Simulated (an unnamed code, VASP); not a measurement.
# Cu3Ge (Pmmn): VASP beside the unnamed code

Aim: how closely do two programs agree when they are given the same cell, functional and k mesh? The cell is taken from a series of runs on this material, whose earlier steps may have relaxed, scaled, displaced or heated it; both programs get it as it stands.

Method: plane waves, with VASP 6.6.1 beside it; PBEsol, in the unnamed code.

## Step 1: Starting point

It takes space group Pmmn (No. 59, orthorhombic). The conventional cell has a = 4.171 Å, b = 5.211 Å, c = 4.541 Å, α = 90.00°, β = 90.00°, γ = 90.00°. Nearest to Cu lie 8 Cu at 2.59 to 2.62 Å and 4 Ge at 2.59 to 2.61 Å. Nearest to Cu lie 8 Cu at 2.56 to 2.62 Å and 4 Ge at 2.56 to 2.67 Å. Nearest to Ge lie 12 Cu at 2.56 to 2.67 Å. Farther neighbours are not listed.

## Step 2: VASP: relaxation of cell and atoms, PBEsol

The relaxed volume is the usual yardstick between codes: in a stiff, nearly cubic crystal its relative difference is about their pressure difference at one cell divided by the bulk modulus.

Lines of VASP's logs that name or quote its potential files are left out.

The input, INCAR:

```
SYSTEM = Cu3Ge
PREC = Accurate
ENCUT = 600
EDIFF = 1E-07
NELM = 120
ISMEAR = -1
SIGMA = 0.05
LREAL = .FALSE.
ALGO = Normal
GGA = PS
NBANDS = 58
LASPH = .TRUE.
LORBIT = 11
LWAVE = .FALSE.
LCHARG = .FALSE.
ISIF = 3
IBRION = 2
NSW = 80
EDIFFG = -0.005
GGA_COMPAT = .FALSE.
NELMIN = 4
KPAR = 2
```

The input, POSCAR:

```
Cu3Ge
1.0
    4.1707670000      0.0000000000      0.0000000000
    0.0000000000      5.2110280000      0.0000000000
    0.0000000000      0.0000000000      4.5411590000
Cu Ge
6 2
Direct
    0.0000001199      0.5000000000      0.1633117228
    0.5000001199      1.0000000000      0.8366882772
    0.5000001199      0.2483110338      0.3370989653
    0.5000001199      0.7516889662      0.3370989653
    0.0000001199      0.2516889662      0.6629010347
    0.0000001199      0.7483110338      0.6629010347
    0.5000001199      0.5000000000      0.8248574868
    0.0000001199      1.0000000000      0.1751425132
```

The input, KPOINTS:

```
Automatic mesh
0
Gamma
9 8 9
0 0 0
```

PAW data sets: Cu and Ge_d (PBE family, release 64).

On the command line:

```bash
mpirun -np 2 vasp_std
```

Numbers of over 12 decimals in the logs are rounded to 6 here.

The program printed:

```text
[banner, memory and clock lines left out]
running    2 mpi-ranks, on    1 nodes
 distrk:  each k-point on    1 cores,    2 groups
 distr:  one band on    1 cores,    1 groups

 POSCAR found type information on POSCAR CuGe
 POSCAR found :  2 types and       8 ions
|                                                                             |
|               ----> ADVICE to this user running VASP <----                  |
|                                                                             |
|     You enforced a specific xc type in the INCAR file but a different       |
|     [... a line on the potential file left out ...]
|     I HOPE YOU KNOW WHAT YOU ARE DOING!                                     |
|                                                                             |

 LDA part: xc-table for (Slater+PW92), standard interpolation
 POSCAR, INCAR and KPOINTS ok, starting setup
 FFT: planning ... GRIDC
 FFT: planning ... GRID_SOFT
 FFT: planning ... GRID
 WAVECAR not read
 entering main loop
       N       E                     dE             d eps       ncg     rms          rms(c)
DAV:   1     0.107107564781E+04    0.10711E+04   -0.41348E+04 15542   0.425E+03
DAV:   2     0.195001915781E+03   -0.87607E+03   -0.83519E+03 14500   0.920E+02
DAV:   3    -0.273869173414E+02   -0.22239E+03   -0.21198E+03 14524   0.317E+02
DAV:   4    -0.432559945013E+02   -0.15869E+02   -0.15552E+02 17506   0.110E+02
DAV:   5    -0.436877032971E+02   -0.43171E+00   -0.43007E+00 18986   0.194E+01    0.224E+01
DAV:   6    -0.406303358063E+02    0.30574E+01   -0.87097E+01 17888   0.138E+02    0.137E+01
DAV:   7    -0.360814707790E+02    0.45489E+01   -0.19491E+01 16192   0.696E+01    0.175E+00
DAV:   8    -0.361207107895E+02   -0.39240E-01   -0.16555E+00 21348   0.171E+01    0.214E+00
DAV:   9    -0.360838259329E+02    0.36885E-01   -0.25072E-01 19668   0.138E+01    0.143E+00
DAV:  10    -0.360484858400E+02    0.35340E-01   -0.78687E-02 17618   0.598E+00    0.511E-01
DAV:  11    -0.360466709756E+02    0.18149E-02   -0.44622E-02 20224   0.240E+00    0.107E-01
DAV:  12    -0.360466780917E+02   -0.71161E-05   -0.56836E-03 17314   0.919E-01    0.633E-02
DAV:  13    -0.360466690746E+02    0.90171E-05   -0.95932E-04 15696   0.483E-01    0.523E-02
DAV:  14    -0.360466218736E+02    0.47201E-04   -0.10764E-04 15978   0.172E-01    0.183E-02
DAV:  15    -0.360466160623E+02    0.58112E-05   -0.46664E-05 19996   0.934E-02    0.333E-03
DAV:  16    -0.360466166035E+02   -0.54119E-06   -0.56837E-06 15792   0.280E-02    0.214E-03
DAV:  17    -0.360466170806E+02   -0.47713E-06   -0.27718E-07 12324   0.128E-02    0.990E-04
DAV:  18    -0.360466170499E+02    0.30683E-07   -0.10693E-07  7884   0.593E-03
   1 F= -.36046617E+02 E0= -.36037536E+02  d E =-.360466E+02
[...]
2 F= -.36048522E+02 E0= -.36039533E+02  d E =-.190453E-02
[...]
3 F= -.36048758E+02 E0= -.36039745E+02  d E =-.214127E-02
[...]
4 F= -.36049433E+02 E0= -.36040433E+02  d E =-.674353E-03
[...]
5 F= -.36049898E+02 E0= -.36040919E+02  d E =-.113974E-02
[...]
6 F= -.36049996E+02 E0= -.36041013E+02  d E =-.978023E-04
 trial-energy change:   -0.000098  1 .order   -0.000098   -0.000114   -0.000082
 step:   4.6174(harm=  4.6174)  dis= 0.00579  next Energy=   -36.050103 (dE=-0.205E-03)
 bond charge predicted
       N       E                     dE             d eps       ncg     rms          rms(c)
DAV:   1    -0.360500598767E+02   -0.64042E-04   -0.26427E-01 16012   0.234E+00    0.160E-01
DAV:   2    -0.360503012869E+02   -0.24141E-03   -0.66986E-03 21486   0.833E-01    0.988E-02
DAV:   3    -0.360501323179E+02    0.16897E-03   -0.46106E-04 20600   0.651E-01    0.538E-02
DAV:   4    -0.360500888202E+02    0.43498E-04   -0.24294E-04 17718   0.615E-01    0.144E-02
DAV:   5    -0.360500907789E+02   -0.19587E-05   -0.65731E-05 21102   0.164E-01    0.538E-03
DAV:   6    -0.360500913812E+02   -0.60232E-06   -0.96777E-06 15704   0.359E-02    0.370E-03
DAV:   7    -0.360500914395E+02   -0.58368E-07   -0.59199E-07 16210   0.204E-02
   7 F= -.36050091E+02 E0= -.36041095E+02  d E =-.193380E-03
 curvature:  -2.54 expect dE=-0.852E-05 dE for cont linesearch -0.209E-06
 trial: gam= 0.06691 g(F)=  0.665E-06 g(S)=  0.268E-05 ort =-0.284E-05 (trialstep = 0.195E+01)
 search vector abs. value=  0.341E-05
 reached required accuracy - stopping structural energy minimisation
```

OUTCAR, selected parts (step 2):

```text
ion  position               nearest neighbor table
   1  0.000  0.500  0.163-   3 2.59   4 2.59   3 2.59   4 2.59   7 2.59   7 2.59   8 2.61   8 2.61
                             5 2.61   6 2.61   5 2.62   6 2.62
   2  0.500  0.000  0.837-   5 2.59   6 2.59   5 2.59   6 2.59   8 2.59   8 2.59   7 2.61   7 2.61
                             3 2.61   4 2.61   3 2.62   4 2.62
   3  0.500  0.248  0.337-   5 2.56   5 2.56   8 2.56   8 2.56   7 2.57   1 2.59   1 2.59   4 2.59
                             2 2.61   2 2.62   4 2.62   7 2.67
   4  0.500  0.752  0.337-   6 2.56   6 2.56   8 2.56   8 2.56   7 2.57   1 2.59   1 2.59   3 2.59
                             2 2.61   2 2.62   3 2.62   7 2.67
   5  0.000  0.252  0.663-   3 2.56   3 2.56   7 2.56   7 2.56   8 2.57   2 2.59   2 2.59   6 2.59
                             1 2.61   1 2.62   6 2.62   8 2.67
   6  0.000  0.748  0.663-   4 2.56   4 2.56   7 2.56   7 2.56   8 2.57   2 2.59   2 2.59   5 2.59
                             1 2.61   1 2.62   5 2.62   8 2.67
   7  0.500  0.500  0.825-   5 2.56   6 2.56   5 2.56   6 2.56   3 2.57   4 2.57   1 2.59   1 2.59
                             2 2.61   2 2.61   3 2.67   4 2.67
   8  0.000  0.000  0.175-   3 2.56   4 2.56   3 2.56   4 2.56   5 2.57   6 2.57   2 2.59   2 2.59
                             1 2.61   1 2.61   5 2.67   6 2.67

  LATTYP: Found a simple orthorhombic cell.
 ALAT       =     4.1707670000
 B/A-ratio  =     1.0888066871
 C/A-ratio  =     1.2494171935

 Subroutine GETGRP returns: Found  8 space group operations
 (whereof  4 operations were pure point group operations)

The static configuration has the point symmetry C_2v.
 The point group associated with its full space group is D_2h.

 Found    125 irreducible k-points:

   k-points           NKPTS =    125   k-points in BZ     NKDIM =    125   number of bands    NBANDS=     58

   dimension x,y,z NGX =    36 NGY =   42 NGZ =   36
   dimension x,y,z NGXF=    72 NGYF=   84 NGZF=   72

   ENCUT  =  600.0 eV  44.10 Ry    6.64 a.u.   8.33 10.41  9.07*2*pi/ulx,y,z

   NELECT =      94.0000    total number of electrons

 k-points in reciprocal lattice and weights: Automatic mesh
   0.00000000  0.00000000  0.00000000       0.002
   0.11111111  0.00000000  0.00000000       0.003
   0.22222222  0.00000000  0.00000000       0.003
   0.33333333  0.00000000  0.00000000       0.003
   0.44444444  0.00000000  0.00000000       0.003
   0.00000000  0.12500000  0.00000000       0.003
   0.11111111  0.12500000  0.00000000       0.006
   0.22222222  0.12500000  0.00000000       0.006
   0.33333333  0.12500000  0.00000000       0.006
[...]
0.33333333  0.50000000  0.44444444       0.006
   0.44444444  0.50000000  0.44444444       0.006

 average (electrostatic) potential at core
       1 -62.8735       2 -62.8735       3 -62.8957       4 -62.8957       5 -62.8957
       6 -62.8957       7 -70.5166       8 -70.5166

 E-fermi :   8.5953

 k-point     1 :       0.0000    0.0000    0.0000
  band No.  band energies     occupation
    ...
     42       6.3385      2.00000
     43       6.3840      2.00000
     44       6.6496      2.00000
     45       7.0283      2.00000
     46       7.7628      2.00000
     47       9.2658      0.00000
     48       9.8973      0.00000
     49      10.2600      0.00000
     50      11.0236      0.00000
     51      11.1523      0.00000
    ...

 k-point     2 :       0.1111    0.0000    0.0000
  band No.  band energies     occupation
    ...
     42       6.2994      2.00000
     43       6.4012      2.00000
     44       6.5841      2.00000
     45       7.0618      2.00000
     46       7.7386      2.00000
     47       9.5732      0.00000
     48       9.7987      0.00000
     49       9.9082      0.00000
     50      10.7909      0.00000
     51      11.2634      0.00000
    ...

 k-point     3 :       0.2222    0.0000    0.0000
  band No.  band energies     occupation
    ...
     42       6.2483      2.00000
     43       6.3777      2.00000
     44       6.4303      2.00000
     45       7.1332      2.00000
     46       7.6161      2.00000
     47       8.7649      0.06501
     48       9.0958      0.00009
     49      10.4057      0.00000
     50      10.6786      0.00000
     51      12.4022      0.00000
    ...

  Total       -0.0197976      0.0056504     -0.0046130      0.0000000      0.0000000      0.0000000
  in kB       -0.3232633      0.0922620     -0.0753225      0.0000000      0.0000000      0.0000000
  external PRESSURE =      -0.1021079 kB  Pullay stress =       0.0000000 kB

  energy-cutoff  :      600.00
  volume of cell :       98.12
      direct lattice vectors                 reciprocal lattice vectors
     4.168024435  0.000000000  0.000000000     0.239921818  0.000000000  0.000000000
     0.000000000  5.215398618  0.000000000     0.000000000  0.191739898  0.000000000
     0.000000000  0.000000000  4.513880391     0.000000000  0.000000000  0.221538879

 POSITION                                       TOTAL-FORCE (eV/Angst)
 -----------------------------------------------------------------------------------
      0.00000      2.60770      0.74987         0.000000      0.000000      0.000035
      2.08401      0.00000      3.76401         0.000000      0.000000     -0.000035
      2.08401      1.29673      1.52034         0.000000     -0.001174     -0.001253
      2.08401      3.91867      1.52034         0.000000      0.001174     -0.001253
      0.00000      1.31097      2.99354        -0.000000      0.001174      0.001253
      0.00000      3.90443      2.99354        -0.000000     -0.001174      0.001253
      2.08401      2.60770      3.73437         0.000000      0.000000     -0.000996
      0.00000      0.00000      0.77951         0.000000      0.000000      0.000996
 -----------------------------------------------------------------------------------
    total drift:                               -0.000456      0.000000      0.000184

  FREE ENERGIE OF THE ION-ELECTRON SYSTEM (eV)
  ---------------------------------------------------
  free  energy   TOTEN  =       -36.0500914395 eV

  energy  without entropy=      -36.0320979498  energy(sigma->0) =      -36.04109469

 reached required accuracy - stopping structural energy minimisation

 total charge
# of ion       s       p       d       tot
------------------------------------------
    1        0.426   0.417   9.190  10.033
    2        0.426   0.417   9.190  10.033
    3        0.429   0.424   9.189  10.042
    4        0.429   0.424   9.189  10.042
    5        0.429   0.424   9.189  10.042
    6        0.429   0.424   9.189  10.042
    7        1.108   1.198  10.076  12.382
    8        1.108   1.198  10.076  12.382
--------------------------------------------------
tot          4.785   4.925  75.287  84.997

[... 3 further parts left out ...]
```

CONTCAR:

```
Cu3Ge
   1.00000000000000
     4.1680244349265338    0.0000000000000000    0.0000000000000000
     0.0000000000000000    5.2153986176667138    0.0000000000000000
     0.0000000000000000    0.0000000000000000    4.5138803913923162
  Cu              Ge
     6     2
Direct
     0.0000001199000010    0.5000000000000000    0.1661263067658013
     0.5000001199000010    0.0000000000000000    0.8338736932341989
     0.5000001199000010    0.2486355437455933    0.3368142616477421
     0.5000001199000010    0.7513644562544066    0.3368142616477421
     0.0000001199000010    0.2513644562544068    0.6631857383522579
     0.0000001199000010    0.7486355437455934    0.6631857383522579
     0.5000001199000010    0.5000000000000000    0.8273073027817565
     0.0000001199000010    0.0000000000000000    0.1726926972182435
```

(Continued in part 2 of 2.)

[Lines on the potential files, build, host, timing and source positions are cut from VASP's logs without a mark.]

[Logs are printed without paths, hosts, clocks, repeated set-up lines and the standing remarks that a program may print on its own settings, such as how far it seeks lower states.]

[Hosts, paths, dates, database ids (printed as entryN), source tags and the programs' standing remarks are cut or masked in the printed files.]

[VASP runs that did not converge can be left out without a line of their own.]
